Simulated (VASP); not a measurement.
# Y7CdP8O32 (a cell with a defect) in VASP: notebook

Y7CdP8O32 (a cell with a defect) is run at these levels: HSE06; tasks: single point.

Program: VASP 6.6.1. These are calculated values, not measurements. Logs are shortened: lines on timing, memory, paths and dates and some standing lists are left out, and cuts for length are marked.

**1. The cell of the first run**

The cell holds a defect, 48 atoms: a = 9.139 Å, b = 9.139 Å, c = 9.746 Å, α = 57.77°, β = 57.77°, γ = 64.45°.

**2. Single point, HSE06**

File POSCAR:

```
Y7CdP8O32
1.0
    0.0000000000      6.8918145282      6.0013782921
    6.8918145282      0.0000000000      6.0013782921
    6.8918145282      6.8918145282      0.0000000000
Y Cd P O
7 1 8 32
Direct
    0.0015022748      0.0003413450     -0.0005164747
    0.2498716489      0.2487924207      0.2509841347
    0.7499259557      0.7487607090      0.7509489939
    0.1306804457      0.6217980481      0.8701929618
    0.3732129349      0.8719452884      0.1278458263
    0.6228421484      0.1295526048      0.3780557221
    0.8730822684      0.3720566514      0.6277222394
    0.4981655647      0.4968907137      0.5028871561
    0.1234634424      0.6231743799      0.3765791510
    0.3760478675      0.8750737526      0.6248075685
    0.6244741134      0.1222156877      0.8775433084
    0.8760960549      0.3749267530      0.1247671031
   -0.0001283403     -0.0011964827      0.5009626589
    0.2494096309      0.2482605732      0.7515258025
    0.4999437886      0.4987228950      0.0010141539
    0.7508882966      0.7496731271      0.2501226180
    0.0813028763      0.2547559016      0.7448428414
    0.3332290783      0.5060880737      0.9936323502
    0.5864307337      0.7629561913      0.2368100604
    0.8332046074      0.0061060993      0.4935534704
    0.2089906478      0.8825407930      0.7919384042
    0.4570532897      0.1296425462      0.0445684254
    0.7103323763      0.3822692639      0.2906389367
    0.9563919099      0.6302312862      0.5439712698
    0.1308422504      0.4558196345      0.3694881184
    0.3834767351      0.7092614995      0.6173432212
    0.6314490645      0.9552921957      0.8700082318
    0.8836105407      0.2078799660      0.1171850864
    0.0071672906      0.8321402624      0.6677383029
    0.2559718127      0.0800449290      0.9197112581
    0.5073297594      0.3319981007      0.1677080075
    0.7640220685      0.5851868656      0.4146285398
    0.1662618793      0.9918101050      0.3338365181
    0.4142023142      0.2360131639      0.5867938884
    0.6671297868      0.4909283650      0.8346671173
    0.9181126911      0.7413415084      0.0829487049
    0.0437759034      0.3671594486      0.1316690065
    0.2895088562      0.6192228681      0.3805678756
    0.5429263474      0.8680643674      0.6325410839
    0.7912908240      0.1113967224      0.8882367995
    0.1126483184      0.7899521949      0.2098187802
    0.3683284525      0.0427088324      0.4579674643
    0.6203526450      0.2883736056      0.7115692423
    0.8691783354      0.5418197933      0.9571743269
    0.2370841655      0.4130560890      0.7637002322
    0.4920622473      0.6659593065      0.0079309098
    0.7425078634      0.9169061085      0.2584623497
    0.9928681522      0.1651491057      0.5087814129
```

File INCAR.step1:

```
SYSTEM = Y7CdP8O32
PREC = Accurate
ENCUT = 520
EDIFF = 1E-5
ISMEAR = 0
SIGMA = 0.01
LREAL = Auto
LASPH = .TRUE.
NELM = 100
ALGO = Normal
ISIF = 2
LWAVE = .TRUE.
LCHARG = .FALSE.
GGA = PE
NELECT = 322.0
NBANDS = 190
LUSENCCL = .FALSE.
```

File INCAR.step2:

```
SYSTEM = Y7CdP8O32
PREC = Accurate
ENCUT = 520
EDIFF = 1E-7
ISMEAR = 0
SIGMA = 0.01
LREAL = Auto
LASPH = .TRUE.
NELM = 100
ALGO = Normal
ISIF = 2
LWAVE = .FALSE.
LCHARG = .FALSE.
GGA = PE
LHFCALC = .TRUE.
HFSCREEN = 0.2079
PRECFOCK = Fast
ISTART = 1
NELECT = 322.0
NBANDS = 190
LUSENCCL = .FALSE.
```

File KPOINTS:

```
regular mesh
0
G
  1 1 1
  0 0 0
```

Potentials or basis: VASP PAW PBE potentials, release 64 (Y_sv, Cd, P, O).

Started as:

```bash
> cat potpaw_PBE.64/Y_sv/POTCAR potpaw_PBE.64/Cd/POTCAR potpaw_PBE.64/P/POTCAR potpaw_PBE.64/O/POTCAR > POTCAR
> cp INCAR.step1 INCAR
> mpirun -np 1 vasp_gam > vasp.out
> cp INCAR.step2 INCAR
> mpirun -np 1 vasp_gam > vasp.out
```

OUTCAR:

```text
SYSTEM = Y7CdP8O32
   PREC = Accurate
   ENCUT = 520
   EDIFF = 1E-7
   ISMEAR = 0
   LREAL = Auto
   LASPH = .TRUE.
   NELM = 100
   ISIF = 2
   GGA = PE
   LHFCALC = .TRUE.
   HFSCREEN = 0.2079
   PRECFOCK = Fast
   ISTART = 1
   NELECT = 322.0

 ion  position               nearest neighbor table
   1  0.002  0.000  0.999-  40 2.29  41 2.29  28 2.31  21 2.31  30 2.34  17 2.34  36 2.38  47 2.38
                            14 2.98  16 3.01   5 3.74   7 3.74   6 3.81   4 3.81
   2  0.250  0.249  0.251-  37 2.30  42 2.30  25 2.30  22 2.31  18 2.37  33 2.37  48 2.37  31 2.37
                            13 3.00  15 3.00   5 3.77   7 3.77   4 3.77   6 3.77
   3  0.750  0.749  0.751-  39 2.30  44 2.30  24 2.30  27 2.31  29 2.37  20 2.37  35 2.37  46 2.37
                            13 3.00  15 3.00   7 3.77   5 3.77   6 3.77   4 3.77
   4  0.131  0.622  0.870-  45 2.26  29 2.31  18 2.31  26 2.34  36 2.36  44 2.38  37 2.38  21 2.39
                            10 2.99  12 3.01   8 3.69   2 3.77   3 3.77   1 3.81
   5  0.373  0.872  0.128-  33 2.31  46 2.31  19 2.31  30 2.31  38 2.33  22 2.38  27 2.38  41 2.40
                             9 2.99  11 3.01   1 3.74   8 3.76   2 3.77   3 3.77
   6  0.623  0.130  0.378-  34 2.26  20 2.31  31 2.31  23 2.34  47 2.36  42 2.38  39 2.38  28 2.39
                            12 2.99  10 3.01   8 3.69   3 3.77   2 3.77   1 3.81
   7  0.873  0.372  0.628-  35 2.31  48 2.31  32 2.31  17 2.31  43 2.33  24 2.38  25 2.38  40 2.40
                            11 2.99   9 3.01   1 3.74   8 3.76   3 3.77   2 3.77
   8  0.498  0.497  0.503-  26 2.33  23 2.33  43 2.34  38 2.34  34 2.40  45 2.40  32 2.45  19 2.45
                            14 2.99  16 3.03   6 3.69   4 3.69   7 3.76   5 3.76
   9  0.123  0.623  0.377-  38 1.52  25 1.54  24 1.54  41 1.54   5 2.99   7 3.01
[... 37 lines left out ...]
  47  0.743  0.917  0.258-  16 1.54   6 2.36   1 2.38
  48  0.993  0.165  0.509-  13 1.53   7 2.31   2 2.37

  LATTYP: Found a body centered tetragonal cell.
 ALAT       =     9.7464975751
 C/A-ratio  =     1.2314943385

  Lattice vectors:

 A1 = (   0.0000000000,  -6.8918145282,  -6.0013782921)
 A2 = (   0.0000000000,   6.8918145282,  -6.0013782921)
 A3 = (   6.8918145282,   0.0000000000,   6.0013782921)

Analysis of symmetry for initial positions (statically):
=====================================================================
 Subroutine PRICEL returns:
 Original cell was already a primitive cell.

 Routine SETGRP: Setting up the symmetry group for a
 body centered tetragonal supercell.

 Subroutine GETGRP returns: Found  1 space group operations
 (whereof  1 operations were pure point group operations)
 out of a pool of 16 trial point group operations.

The static configuration has the point symmetry C_1 .

Analysis of symmetry for dynamics (positions and initial velocities):
=====================================================================
 Subroutine PRICEL returns:
 Original cell was already a primitive cell.

 Routine SETGRP: Setting up the symmetry group for a
 body centered tetragonal supercell.

 Subroutine GETGRP returns: Found  1 space group operations
 (whereof  1 operations were pure point group operations)
 out of a pool of 16 trial point group operations.

The dynamic configuration has the point symmetry C_1 .

 Subroutine INISYM returns: Found  1 space group operations
 (whereof  1 operations are pure point group operations),
 and found     1 'primitive' translations

----------------------------------------------------------------------------------------

                                     Primitive cell

  volume of cell :     570.0962

  direct lattice vectors                    reciprocal lattice vectors
     0.000000000  6.891814528  6.001378292    -0.072549834  0.072549834  0.083314195
     6.891814528  0.000000000  6.001378292     0.072549834 -0.072549834  0.083314195
     6.891814528  6.891814528  0.000000000     0.072549834  0.072549834 -0.083314195

  length of vectors
     9.138580245  9.138580245  9.746497575     0.132167363  0.132167363  0.132167363

  position of ions in fractional coordinates (direct lattice)
     0.001502275  0.000341345  0.999483525
     0.249871649  0.248792421  0.250984135
     0.749925956  0.748760709  0.750948994
     0.130680446  0.621798048  0.870192962
[... 107 lines left out ...]
    -0.072549834  0.072549834  0.083314195     1.000000000  0.000000000  0.000000000
     0.072549834 -0.072549834  0.083314195     0.000000000  1.000000000  0.000000000
     0.072549834  0.072549834 -0.083314195     0.000000000  0.000000000  1.000000000

  Length of vectors
     0.132167363  0.132167363  0.132167363

  Shift w.r.t. Gamma in fractional coordinates (k-lattice)
     0.000000000  0.000000000  0.000000000

 Subroutine IBZKPT returns following result:
 ===========================================

 Found      1 irreducible k-points:

 Following reciprocal coordinates:
            Coordinates               Weight
  0.000000  0.000000  0.000000      1.000000
   k-points           NKPTS =      1   k-points in BZ     NKDIM =      1   number of bands    NBANDS=    190
   number of dos      NEDOS =    301   number of ions     NIONS =     48
   total plane-waves  NPLWV = 352800
   dimension x,y,z NGX =    70 NGY =   70 NGZ =   72
   dimension x,y,z NGXF=   140 NGYF=  140 NGZF=  144
   ions per type =               7   1   8  32
   NGX,Y,Z   is equivalent  to a cutoff of  12.73, 12.73, 12.28 a.u.
   NGXF,Y,Z  is equivalent  to a cutoff of  25.47, 25.47, 24.56 a.u.
 SYSTEM =  Y7CdP8O32
   PREC   = accura    normal or accurate (medium, high low for compatibility)
   ISTART =      1    job   : 0-new  1-cont  2-samecut
   ICHARG =      0    charge: 1-file 2-atom 10-const
   ISPIN  =      1    spin polarized calculation?
   LNONCOLLINEAR =      F non collinear calculations
   LSORBIT =      F    spin-orbit coupling
   LASPH  =      T    aspherical Exc in radial PAW
   ENCUT  =  520.0 eV  38.22 Ry    6.18 a.u.  16.99 16.99 18.12*2*pi/ulx,y,z
   NELM   =    100;   NELMIN=  2; NELMDL=  0     # of ELM steps
   EDIFF  = 0.1E-06   stopping-criterion for ELM
   LREAL  =      T    real-space projection
   EDIFFG = 0.1E-05   stopping-criterion for IOM
   NSW    =      0    number of steps for IOM
   IBRION =     -1    ionic relax: 0-MD 1-quasi-New 2-CG
   NFREE  =      0    steps in history (QN), initial steepest desc. (CG)
   ISIF   =      2    stress and relaxation
   ISYM   =      3    0-nonsym 1-usesym 2-fastsym
   POTIM  = 0.5000    time-step for ionic-motion
   TEBEG  =    0.0;   TEEND  =   0.0 temperature during run
   PSTRESS=    0.0 pullay stress
   NELECT =     322.0000    total number of electrons
   NUPDOWN=      -1.0000    fix difference up-down
   EMIN   =  10.00;   EMAX   =-10.00  energy-range for DOS
   EFERMI =   0.00;   METHOD = LEGACY
   ISMEAR =     0;   SIGMA  =   0.01  broadening in eV -4-tet -1-fermi 0-gaus
   EFERMI_NEDOS =   21; number of points for ismear=-14 and -15
   IALGO  =     38    algorithm
   IMIX   =      1    mixing-type and parameters
     AMIX     =   0.40;   BMIX     =  1.00
     AMIX_MAG =   1.60;   BMIX_MAG =  1.00
  volume/ion in A,a.u.               =      11.88        80.15
  Fermi-wavevector in a.u.,A,eV,Ry     =   1.353248  2.557268 24.916080  1.831280
  Thomas-Fermi vector in A             =   2.480519
   LORBIT       =      0    0 simple, 1 ext, 2 COOP (PROOUT), +10 PAW based schemes
   GGA     = PE    functional components
   LHFCALC =     T    Hartree Fock is set to
   PRECFOCK=fast      Normal, Fast or Accurate (Low or Medium for compatibility)
   ENCUT4O =  -1.0   cutoff for four orbital integrals eV
   NKREDX  =     1    reduce k-point grid by
   NKREDY  =     1    reduce k-point grid by
   NKREDZ  =     1    reduce k-point grid by
   AEXX    =    0.2500 exact exchange contribution
   HFSCREEN=    0.2079 screening length (either q_TF or 0.3 A-1)
   HFSCREENC=   0.2079 screening length for correlation (either q_TF or 0.3 A-1)
   ENCUTFOCK=  -1.0 apply spherical cutoff to Coloumb kernel
   IVDW    =     0    specifies the selected vdW correction
   LEPSILON=     F    determine dielectric tensor
   LRPA    =     F    only Hartree local field effects (RPA)
 non-spin polarized calculation
 Gauss-broadening in eV      SIGMA  =   0.01
  energy-cutoff  :      520.00
  volume of cell :      570.10
 maximum number of plane-waves:      7638
 NGX is ok and might be reduce to    70
  NGX = 36; NGY = 36; NGZ = 40

 number of electron     321.9999991 magnetization

 Free energy of the ion-electron system (eV)
  ---------------------------------------------------
  ext. energy  EPLUGINS =         0.00000000
  ---------------------------------------------------
  free energy    TOTEN  =      -472.52658724 eV

  energy without entropy =     -472.52658724  energy(sigma->0) =     -472.52658724

 E-fermi :   1.1899     XC(G=0):  -8.6123

 val. band max:        1.1102073563   @ k =   0.0000   0.0000   0.0000
 cond. band min:       8.4452069162   @ k =   0.0000   0.0000   0.0000
 fundamental gap:      7.3349995599
 Fermi energy:         1.1898980731

 k-point     1 :       0.0000    0.0000    0.0000
  band No.  band energies     occupation
      1     -41.2730      2.00000
      2     -41.2716      2.00000
      3     -41.1221      2.00000
      4     -41.1178      2.00000
      5     -41.1162      2.00000
      6     -41.1135      2.00000
[... 165 lines left out ...]
    172      10.1178      0.00000
    173      10.1257      0.00000
 [bands above 173 left out]

------------------------ aborting loop because EDIFF is reached ----------------------------------------

  FORCE on cell =-STRESS in cart. coord.  units (eV):
  Direction    XX          YY          ZZ          XY          YZ          ZX
  --------------------------------------------------------------------------------------
  -------------------------------------------------------------------------------------
  Total        7.6611200      7.4338475      9.9995466      0.0249578      0.0418130      0.0651550
  in kB       21.5305283     20.8918101     28.1023559      0.0701406      0.1175097      0.1831093
  external PRESSURE =      23.5082315 kB  Pullay stress =       0.0000000 kB

 VOLUME and BASIS-vectors are now :
 -----------------------------------------------------------------------------
  energy-cutoff  :      520.00
  volume of cell :      570.10
      direct lattice vectors                 reciprocal lattice vectors
     0.000000000  6.891814528  6.001378292    -0.072549834  0.072549834  0.083314195
     6.891814528  0.000000000  6.001378292     0.072549834 -0.072549834  0.083314195
     6.891814528  6.891814528  0.000000000     0.072549834  0.072549834 -0.083314195

 POSITION                                       TOTAL-FORCE (eV/Angst)
 -----------------------------------------------------------------------------------
      6.89061      6.89861      0.01106        -0.003466     -0.000870     -0.687142
      3.44437      3.45181      2.99267        -0.000815      0.000262      0.005824
     10.33572     10.34375      8.99419         0.004986     -0.000429      0.002209
     10.28253      6.89783      4.51591         0.376334      0.001068     -0.014989
      6.89037      3.45320      7.47267        -0.003213      0.499957      0.069559
      3.49834      6.89800      4.51541        -0.378359     -0.000020     -0.012099
[... 40 lines left out ...]
      8.10042      6.89850      9.95877         0.193341      0.002442      0.381677
      4.64460     10.34909      6.94970        -0.177289      0.027092     -0.069769
 -----------------------------------------------------------------------------------
    total drift:                               -0.017763      0.015641      0.005076

  FREE ENERGIE OF THE ION-ELECTRON SYSTEM (eV)
  ---------------------------------------------------
  free  energy   TOTEN  =      -472.5265872381 eV

  energy  without entropy=     -472.5265872381  energy(sigma->0) =     -472.52658724
```

Run time: 5.4 min. Hardware: 1 × NVIDIA H100 80GB with 1 thread of AMD EPYC 7R13 (Zen 3), shared host; peak memory 1.6 GiB.

What came out:

```
Free energy   : -472.5266 eV
Largest force : 0.687 eV/Å
```

Forces in eV/Å, atoms in the order of the input:
```
Y   -0.003 -0.001 -0.687
Y   -0.001  0.000  0.006
Y    0.005  0.000  0.002
Y    0.376  0.001 -0.015
Y   -0.003  0.500  0.070
Y   -0.378  0.000 -0.012
Y   -0.002 -0.495  0.068
Cd   0.000 -0.003  0.482
P    0.003 -0.185  0.063
P   -0.288  0.009 -0.101
P    0.003  0.163  0.056
P    0.286  0.009 -0.088
P    0.004  0.002  0.015
P   -0.015 -0.009  0.017
P   -0.001 -0.008  0.018
P    0.005 -0.010 -0.306
O    0.008  0.125  0.124
O   -0.016  0.150  0.066
O   -0.003 -0.174 -0.181
O    0.013  0.154  0.070
O   -0.055  0.000  0.095
O   -0.025 -0.085  0.052
O   -0.385 -0.002 -0.003
O   -0.029  0.083  0.057
O    0.021  0.087  0.049
O    0.393 -0.001 -0.009
O    0.021 -0.079  0.044
O    0.055 -0.001  0.096
O   -0.018 -0.144  0.066
O    0.004 -0.121  0.129
O    0.017 -0.151  0.066
O    0.000  0.174 -0.176
O    0.171 -0.030 -0.071
O    0.128  0.001 -0.152
O    0.177  0.032 -0.070
O   -0.203  0.000  0.387
O   -0.079 -0.047 -0.051
O   -0.002 -0.155 -0.105
O    0.081 -0.052 -0.052
O    0.004 -0.257  0.044
O    0.001  0.258  0.049
O    0.085  0.051 -0.054
O   -0.006  0.156 -0.102
O   -0.077  0.044 -0.055
O   -0.115  0.005 -0.150
O   -0.175 -0.023 -0.067
O    0.193  0.002  0.382
O   -0.177  0.027 -0.070
```

Caveat: the k points lie up to 0.83 Å⁻¹ apart, too coarse for converged energies, forces and pressures; the cell carries a net charge on a neutralising background, which shifts energy and pressure; the cell is charged against a uniform background, so pressure and absolute levels hang on convention; the PAW data sets were made with another functional, which shifts forces and pressure a little.

(Part 1 of 2 ends here.)
